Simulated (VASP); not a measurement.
**Lattice of BaAs2Ru2 across functionals**

Aim: relax BaAs2Ru2 at several levels and hold each cell against experiment. The levels: LDA, PBEsol, r2SCAN, r2SCAN + rVV10 and AM05. The start is a computed cell from the Materials Project.

Main program and level: VASP 6.6.1; LDA; plane waves and PAW (Ba_sv, As, Ru_pv), in the first sound run; inputs show where later runs differ.

The experiments to compare with:

“Magnetic, Thermal, and Transport Properties of Layered Arsenides BaRu2As2 and SrRu2As2” (2009, arxiv:0901.4582) reports for BaRu2As2, ThCr2Si2-type tetragonal, by powder XRD, Rietveld refinement (polycrystalline, solid state reaction, 300 K): lattice constant a 4.15248 ± 8e-05 Å; lattice constant c 12.2504 ± 0.0003 Å.

## Step 1: The starting structure

Before any relaxation, the start is as follows. The structure is tetragonal, space group I4/mmm (No. 139). The conventional cell has a = 4.171 Å, b = 4.171 Å, c = 12.425 Å, α = 90.00°, β = 90.00°, γ = 90.00°. Nearest to Ba lie 8 As at 3.50 Å and 8 Ru at 3.74 Å. Nearest to As lie 4 Ru at 2.42 Å and 4 Ba at 3.50 Å. Nearest to Ru lie 4 As at 2.42 Å and 4 Ru at 2.95 Å and 4 Ba at 3.74 Å. Farther neighbours are not listed.

As a file:

```
Ba As Ru
1.0
    -2.08560    2.08560    6.21246
     2.08560   -2.08560    6.21246
     2.08560    2.08560   -6.21246
Ba As Ru
1 2 2
Direct
  0.00000 0.00000 0.00000
  0.65137 0.65137 0.00000
  0.34863 0.34863 0.00000
  0.75000 0.25000 0.50000
  0.25000 0.75000 0.50000
```

## Step 2: Relaxation with LDA

The start need not lie at this functional's minimum. ISIF = 3 frees volume, shape and positions, and EDIFFG sets the threshold on forces and stress at which the search stops. LDA, the lowest rung, knows the local density alone.

INCAR reads:

```
SYSTEM = BaAs2Ru2
PREC = Accurate
ENCUT = 520
EDIFF = 1E-06
NELM = 100
ISMEAR = -1
SIGMA = 0.05
LREAL = .FALSE.
ALGO = Normal
GGA = CA
NBANDS = 30
LASPH = .TRUE.
LORBIT = 11
LWAVE = .FALSE.
LCHARG = .FALSE.
KPAR = 4
IBRION = 2
NSW = 60
ISIF = 3
EDIFFG = -0.01
```

POSCAR reads:

```
BaAs2Ru2
1.0
   -2.0856048413      2.0856048413      6.2124597899
    2.0856048413     -2.0856048413      6.2124597899
    2.0856048413      2.0856048413     -6.2124597899
Ba As Ru
1 2 2
Direct
    0.0000000000      0.0000000000      0.0000000000
    0.6513672600      0.6513672600      0.0000000000
    0.3486327400      0.3486327400      0.0000000000
    0.7500000000      0.2500000000      0.5000000000
    0.2500000000      0.7500000000      0.5000000000
```

KPOINTS reads:

```
Automatic mesh
0
Gamma
7 7 7
0 0 0
```

PAW data sets: Ba_sv, As and Ru_pv (PBE family, release 64).

The run is started by

```
> mpirun -np 4 vasp_std
```

Log:

```text
[banner, memory and clock lines left out]
running    4 mpi-ranks, on    1 nodes
 distrk:  each k-point on    1 cores,    4 groups
 distr:  one band on    1 cores,    1 groups

 POSCAR found type information on POSCAR BaAsRu
 POSCAR found :  3 types and       5 ions
|                                                                             |
|               ----> ADVICE to this user running VASP <----                  |
|                                                                             |
|     You enforced a specific xc type in the INCAR file but a different       |
|     [... a line on the potential file left out ...]
|     I HOPE YOU KNOW WHAT YOU ARE DOING!                                     |
|                                                                             |

 LDA part: xc-table for (Slater(with rela. corr.)+CA(PZ))
 , standard interpolation
 POSCAR, INCAR and KPOINTS ok, starting setup
 FFT: planning ... GRIDC
 FFT: planning ... GRID_SOFT
 FFT: planning ... GRID
 WAVECAR not read
 entering main loop
       N       E                     dE             d eps       ncg     rms          rms(c)
DAV:   1     0.414443467109E+03    0.41444E+03   -0.25874E+04  2544   0.152E+03
DAV:   2    -0.180033118095E+02   -0.43245E+03   -0.41589E+03  2776   0.392E+02
DAV:   3    -0.388387048830E+02   -0.20835E+02   -0.20185E+02  3222   0.788E+01
DAV:   4    -0.393085371817E+02   -0.46983E+00   -0.46829E+00  3148   0.101E+01
DAV:   5    -0.393187782694E+02   -0.10241E-01   -0.10238E-01  3268   0.134E+00    0.193E+01
DAV:   6    -0.384308293504E+02    0.88795E+00   -0.88750E+00  2750   0.195E+01    0.527E+00
DAV:   7    -0.380261170984E+02    0.40471E+00   -0.25054E+00  2724   0.111E+01    0.539E+00
DAV:   8    -0.379186571230E+02    0.10746E+00   -0.36518E-01  2816   0.400E+00    0.992E-01
DAV:   9    -0.379154953912E+02    0.31617E-02   -0.42288E-02  3112   0.105E+00    0.232E-01
DAV:  10    -0.379147457327E+02    0.74966E-03   -0.40723E-03  2828   0.430E-01    0.576E-02
DAV:  11    -0.379147436514E+02    0.20813E-05   -0.23935E-04  2818   0.841E-02    0.307E-02
DAV:  12    -0.379147490282E+02   -0.53769E-05   -0.32740E-05  2894   0.331E-02    0.184E-02
DAV:  13    -0.379147456943E+02    0.33340E-05   -0.12106E-05  2634   0.239E-02    0.250E-03
DAV:  14    -0.379147457657E+02   -0.71464E-07   -0.83916E-07  1682   0.450E-03
   1 F= -.37914746E+02 E0= -.37908441E+02  d E =-.379147E+02
 curvature:   0.00 expect dE= 0.000E+00 dE for cont linesearch  0.000E+00
 trial: gam= 0.00000 g(F)=  0.159E-02 g(S)=  0.290E+00 ort = 0.000E+00 (trialstep = 0.100E+01)
 search vector abs. value=  0.292E+00
 bond charge predicted
       N       E                     dE             d eps       ncg     rms          rms(c)
DAV:   1    -0.449991799237E+02   -0.70844E+01   -0.11549E+02  2648   0.901E+01    0.286E+01
DAV:   2    -0.411338742843E+02    0.38653E+01   -0.66222E+01  2646   0.549E+01    0.134E+01
DAV:   3    -0.379959118410E+02    0.31380E+01   -0.12025E+01  2618   0.257E+01    0.301E+00
DAV:   4    -0.378582319459E+02    0.13768E+00   -0.12814E+00  2756   0.565E+00    0.197E+00
DAV:   5    -0.378321486207E+02    0.26083E-01   -0.26775E-01  3340   0.339E+00    0.193E+00
DAV:   6    -0.378242489513E+02    0.78997E-02   -0.30801E-02  3254   0.895E-01    0.976E-01
DAV:   7    -0.378235313367E+02    0.71761E-03   -0.16218E-02  3166   0.525E-01    0.216E-01
DAV:   8    -0.378236377417E+02   -0.10641E-03   -0.13399E-03  3058   0.190E-01    0.535E-02
DAV:   9    -0.378236304573E+02    0.72844E-05   -0.10747E-04  2916   0.463E-02    0.245E-02
DAV:  10    -0.378236287309E+02    0.17264E-05   -0.18334E-05  2664   0.187E-02    0.504E-03
DAV:  11    -0.378236279929E+02    0.73804E-06   -0.42292E-06  2514   0.108E-02
   2 F= -.37823628E+02 E0= -.37819021E+02  d E =0.911178E-01
[... from here on, the cycles between the ionic steps are left out ...]
   3 F= -.37974715E+02 E0= -.37969183E+02  d E =-.599694E-01
   4 F= -.37974730E+02 E0= -.37969212E+02  d E =-.599842E-01
   5 F= -.37988538E+02 E0= -.37982899E+02  d E =-.138076E-01
   6 F= -.37995151E+02 E0= -.37989168E+02  d E =-.204211E-01
   7 F= -.37996978E+02 E0= -.37991122E+02  d E =-.222479E-01
   8 F= -.37997714E+02 E0= -.37992028E+02  d E =-.736448E-03
   9 F= -.37997722E+02 E0= -.37992050E+02  d E =-.744203E-03
  10 F= -.37998095E+02 E0= -.37992578E+02  d E =-.372792E-03
  11 F= -.37998103E+02 E0= -.37992613E+02  d E =-.380603E-03
  12 F= -.37998103E+02 E0= -.37992610E+02  d E =-.380861E-03
 curvature:  -0.65 expect dE=-0.847E-05 dE for cont linesearch -0.450E-07
 ZBRENT: interpolating
 opt :   0.5716  next Energy=   -37.998103 (dE=-0.381E-03)
 bond charge predicted
       N       E                     dE             d eps       ncg     rms          rms(c)
DAV:   1    -0.379981434089E+02   -0.40408E-04   -0.95476E-04  2616   0.211E-01    0.460E-02
DAV:   2    -0.379981155850E+02    0.27824E-04   -0.23871E-04  2718   0.113E-01    0.279E-02
DAV:   3    -0.379981020925E+02    0.13492E-04   -0.39774E-05  2682   0.454E-02    0.729E-03
DAV:   4    -0.379981008889E+02    0.12036E-05   -0.76935E-06  2878   0.138E-02    0.285E-03
DAV:   5    -0.379981008490E+02    0.39857E-07   -0.35808E-07  1260   0.382E-03
  13 F= -.37998101E+02 E0= -.37992596E+02  d E =-.378803E-03
 curvature:  -4.71 expect dE=-0.813E-04 dE for cont linesearch -0.132E-04
 trial: gam=-0.05384 g(F)=  0.467E-05 g(S)=  0.126E-04 ort = 0.853E-04 (trialstep = 0.536E+00)
 search vector abs. value=  0.156E-04
 reached required accuracy - stopping structural energy minimisation
```

The job ended after 7.3 min (4 MPI ranks of Intel Xeon Platinum 8559C (Emerald Rapids), shared host; peak memory 1.7 GiB; 29 min of CPU time).

Lines that name or quote the potential files are left out of all logs, and their timing lines are given in words.

OUTCAR, selected parts (step 2):

```text
ion  position               nearest neighbor table
   1  0.000  0.000  0.000-   3 3.50   2 3.50   2 3.50   2 3.50   3 3.50   3 3.50   2 3.50   3 3.50
                             5 3.74   4 3.74   5 3.74   4 3.74   4 3.74   4 3.74   5 3.74   5 3.74
   2  0.651  0.651  0.000-   4 2.42   5 2.42   5 2.42   4 2.42   1 3.50   1 3.50   1 3.50   1 3.50

  LATTYP: Found a body centered tetragonal cell.
 ALAT       =     4.1712096826
 C/A-ratio  =     2.9787329157

 Subroutine GETGRP returns: Found 16 space group operations
 (whereof 16 operations were pure point group operations)

The static configuration has the point symmetry D_4h.

 Found     40 irreducible k-points:

   k-points           NKPTS =     40   k-points in BZ     NKDIM =     40   number of bands    NBANDS=     30

   dimension x,y,z NGX =    54 NGY =   54 NGZ =   54
   dimension x,y,z NGXF=   108 NGYF=  108 NGZF=  108

   ENCUT  =  520.0 eV  38.22 Ry    6.18 a.u.  12.79 12.79 12.79*2*pi/ulx,y,z

   NELECT =      48.0000    total number of electrons

 k-points in reciprocal lattice and weights: Automatic mesh
   0.00000000  0.00000000  0.00000000       0.003
   0.14285714 -0.00000000  0.00000000       0.023
   0.28571429 -0.00000000  0.00000000       0.023
   0.42857143 -0.00000000  0.00000000       0.023
   0.14285714  0.14285714  0.00000000       0.023
   0.28571429  0.14285714  0.00000000       0.047
   0.42857143  0.14285714  0.00000000       0.047
  -0.42857143  0.14285714  0.00000000       0.047
  -0.28571429  0.14285714 -0.00000000       0.047
[...]
-0.42857143  0.42857143  0.42857143       0.012
  -0.42857143 -0.42857143  0.42857143       0.006

 average (electrostatic) potential at core
       1 -33.0436       2 -47.4964       3 -47.4964       4 -72.2728       5 -72.2728

 E-fermi :   6.6836

 k-point     1 :       0.0000    0.0000    0.0000
  band No.  band energies     occupation
    ...
     20       5.5106      2.00000
     21       5.6315      2.00000
     22       6.5012      1.94929
     23       6.5366      1.89958
     24       6.5366      1.89958
     25       6.9678      0.00677
     26       7.9348      0.00000
     27       9.1932      0.00000
     28       9.9256      0.00000
     29       9.9256      0.00000
    ...

 k-point     2 :       0.1429   -0.0000    0.0000
  band No.  band energies     occupation
    ...
     20       5.3884      2.00000
     21       5.7056      2.00000
     22       6.2386      1.99973
     23       6.3210      1.99858
     24       6.3323      1.99823
     25       7.1013      0.00047
     26       7.9937      0.00000
     27       9.1745      0.00000
     28       9.3074      0.00000
     29      10.1453      0.00000
    ...

 k-point     3 :       0.2857   -0.0000    0.0000
  band No.  band energies     occupation
    ...
     20       5.1497      2.00000
     21       5.5576      2.00000
     22       5.6902      2.00000
     23       5.7249      2.00000
     24       6.0087      2.00000
     25       7.1539      0.00016
     26       8.1225      0.00000
     27       8.8066      0.00000
     28       9.7322      0.00000
     29      10.0179      0.00000
    ...

  Total       -0.0128133     -0.0128133     -0.0312226      0.0000000      0.0000000      0.0000000
  in kB       -0.2007205     -0.2007205     -0.4891040      0.0000000      0.0000000      0.0000000
  external PRESSURE =      -0.2968484 kB  Pullay stress =       0.0000000 kB

  energy-cutoff  :      520.00
  volume of cell :      102.28
      direct lattice vectors                 reciprocal lattice vectors
    -2.063063246  2.063063246  6.007494092     0.000000000  0.242358057  0.083229379
     2.063063246 -2.063063246  6.007494092     0.242358057  0.000000000  0.083229379
     2.063063246  2.063063246 -6.007494092     0.242358057  0.242358057  0.000000000

 POSITION                                       TOTAL-FORCE (eV/Angst)
 -----------------------------------------------------------------------------------
      0.00000      0.00000      0.00000        -0.000000     -0.000000      0.000000
      0.00000      0.00000      7.78852         0.000000      0.000000     -0.006959
      0.00000      0.00000      4.22647         0.000000      0.000000      0.006959
      0.00000      2.06306      3.00375        -0.000000     -0.000000      0.000000
      2.06306      0.00000      3.00375        -0.000000     -0.000000      0.000000
 -----------------------------------------------------------------------------------
    total drift:                               -0.000000      0.000000      0.000000

  FREE ENERGIE OF THE ION-ELECTRON SYSTEM (eV)
  ---------------------------------------------------
  free  energy   TOTEN  =       -37.9981008490 eV

  energy  without entropy=      -37.9870908694  energy(sigma->0) =      -37.99259586

 reached required accuracy - stopping structural energy minimisation

 total charge
# of ion       s       p       d       tot
------------------------------------------
    1        2.004   5.566   0.371   7.942
    2        1.218   1.577   0.106   2.901
    3        1.218   1.577   0.106   2.901
    4        0.318   6.251   6.233  12.803
    5        0.318   6.251   6.233  12.803
--------------------------------------------------
tot          5.076  21.222  13.050  39.348

[... 3 further parts left out ...]
```

CONTCAR:

```
BaAs2Ru2
   1.00000000000000
    -2.0630632463288610    2.0630632463288610    6.0074940916339674
     2.0630632463288610   -2.0630632463288610    6.0074940916339674
     2.0630632463288610    2.0630632463288610   -6.0074940916339674
  Ba              As              Ru
     1     2     2
Direct
     0.0000000000000000    0.0000000000000000    0.0000000000000000
     0.6482339346259385    0.6482339346259385    0.0000000000000000
     0.3517660653740617    0.3517660653740617    0.0000000000000000
     0.7500000000000000    0.2500000000000000    0.5000000000000000
     0.2500000000000000    0.7500000000000000    0.5000000000000000
```

Harder data sets than Ba_sv exist (the GW ones), and pressures, volumes and forces can shift noticeably with them. The PAW data sets were made with PBE, though LDA sets exist; this is a small mismatch. The run keeps the 16 symmetry operations of its start, so it cannot find a distortion of lower symmetry.

Step by step:

| step | energy less that of the first step (eV) | largest force (eV/Å) | pressure (GPa) | volume (Å³) |
| --- | --- | --- | --- | --- |
| 1 | 0.0000 | 0.1284 | -4.69 | 108.09 |
| 2 | 0.0911 | 1.3619 | 8.62 | 98.49 |
| 3 | -0.0600 | 0.3954 | -0.19 | 104.23 |
| 4 | -0.0600 | 0.4062 | -0.09 | 104.15 |
| 5 | -0.0738 | 0.2382 | -0.06 | 103.41 |
| 6 | -0.0804 | 0.1559 | 0.22 | 101.68 |
| 7 | -0.0822 | 0.0262 | 0.11 | 102.24 |
| 8 | -0.0830 | 0.0427 | -0.25 | 102.45 |
| 9 | -0.0830 | 0.0441 | -0.29 | 102.47 |
| 10 | -0.0833 | 0.0029 | -0.06 | 102.29 |
| 11 | -0.0834 | 0.0120 | -0.01 | 102.26 |
| 12 | -0.0834 | 0.0110 | -0.01 | 102.26 |
| 13 | -0.0834 | 0.0070 | -0.03 | 102.28 |

| conventional cell, symmetrised | before | after | change |
| --- | --- | --- | --- |
| a (Å) | 4.171 | 4.126 | -1.1 % |
| b (Å) | 4.171 | 4.126 | -1.1 % |
| c (Å) | 12.425 | 12.015 | -3.3 % |
| volume (Å³/atom) | 21.62 | 20.46 | -5.4 % |

The atoms that moved most (Å, as changes of fractional coordinates times the final cell):

| atom | dx | dy | dz | length |
| --- | --- | --- | --- | --- |
| As2 | 0.000 | 0.000 | -0.038 | 0.038 |
| As3 | 0.000 | 0.000 | 0.038 | 0.038 |

The relaxed structure:

```xyz
5
Lattice="-2.0631 2.0631 6.0075 2.0631 -2.0631 6.0075 2.0631 2.0631 -6.0075" Properties=species:S:1:pos:R:3 pbc="T T T"
Ba    0.0000    0.0000    0.0000
As    0.0000    0.0000    7.7885
As    0.0000    0.0000    4.2265
Ru    0.0000    2.0631    3.0037
Ru    2.0631    0.0000    3.0037
```

Numbers from this step:

| Quantity | Value |
| --- | --- |
| electrons | 48 |
| bands | 30 |
| irreducible k-points | 40 |
| symmetry operations | 16 |
| free energy (TOTEN) | -38.00 eV |
| energy at zero smearing | -37.99 eV |
| Fermi energy | 6.684 eV |
| pressure | -0.02968 GPa |
| metallic | yes |
| SCF cycles over all ionic steps | 97 |

It ends with a largest force of 0.007 eV/Å and a pressure of -0.03 GPa. The conventional cell has a = 4.126 and c = 12.015 Å.

[end of part 1 of 3]

[Lines on the potential files, build, host, timing and source positions are cut from VASP's logs without a mark.]

[Logs are printed without paths, hosts, clocks, repeated set-up lines and the standing remarks that a program may print on its own settings, such as how far it seeks lower states.]

[Hosts, paths, dates, database ids (printed as entryN), source tags and the programs' standing remarks are cut or masked in the printed files.]

[A measured line is paired with the nearest computed mode of its activity, which favours agreement.]

[In band tables of VASP the shares of atoms and orbitals are scaled to a sum of 1 inside the atoms' spheres.]
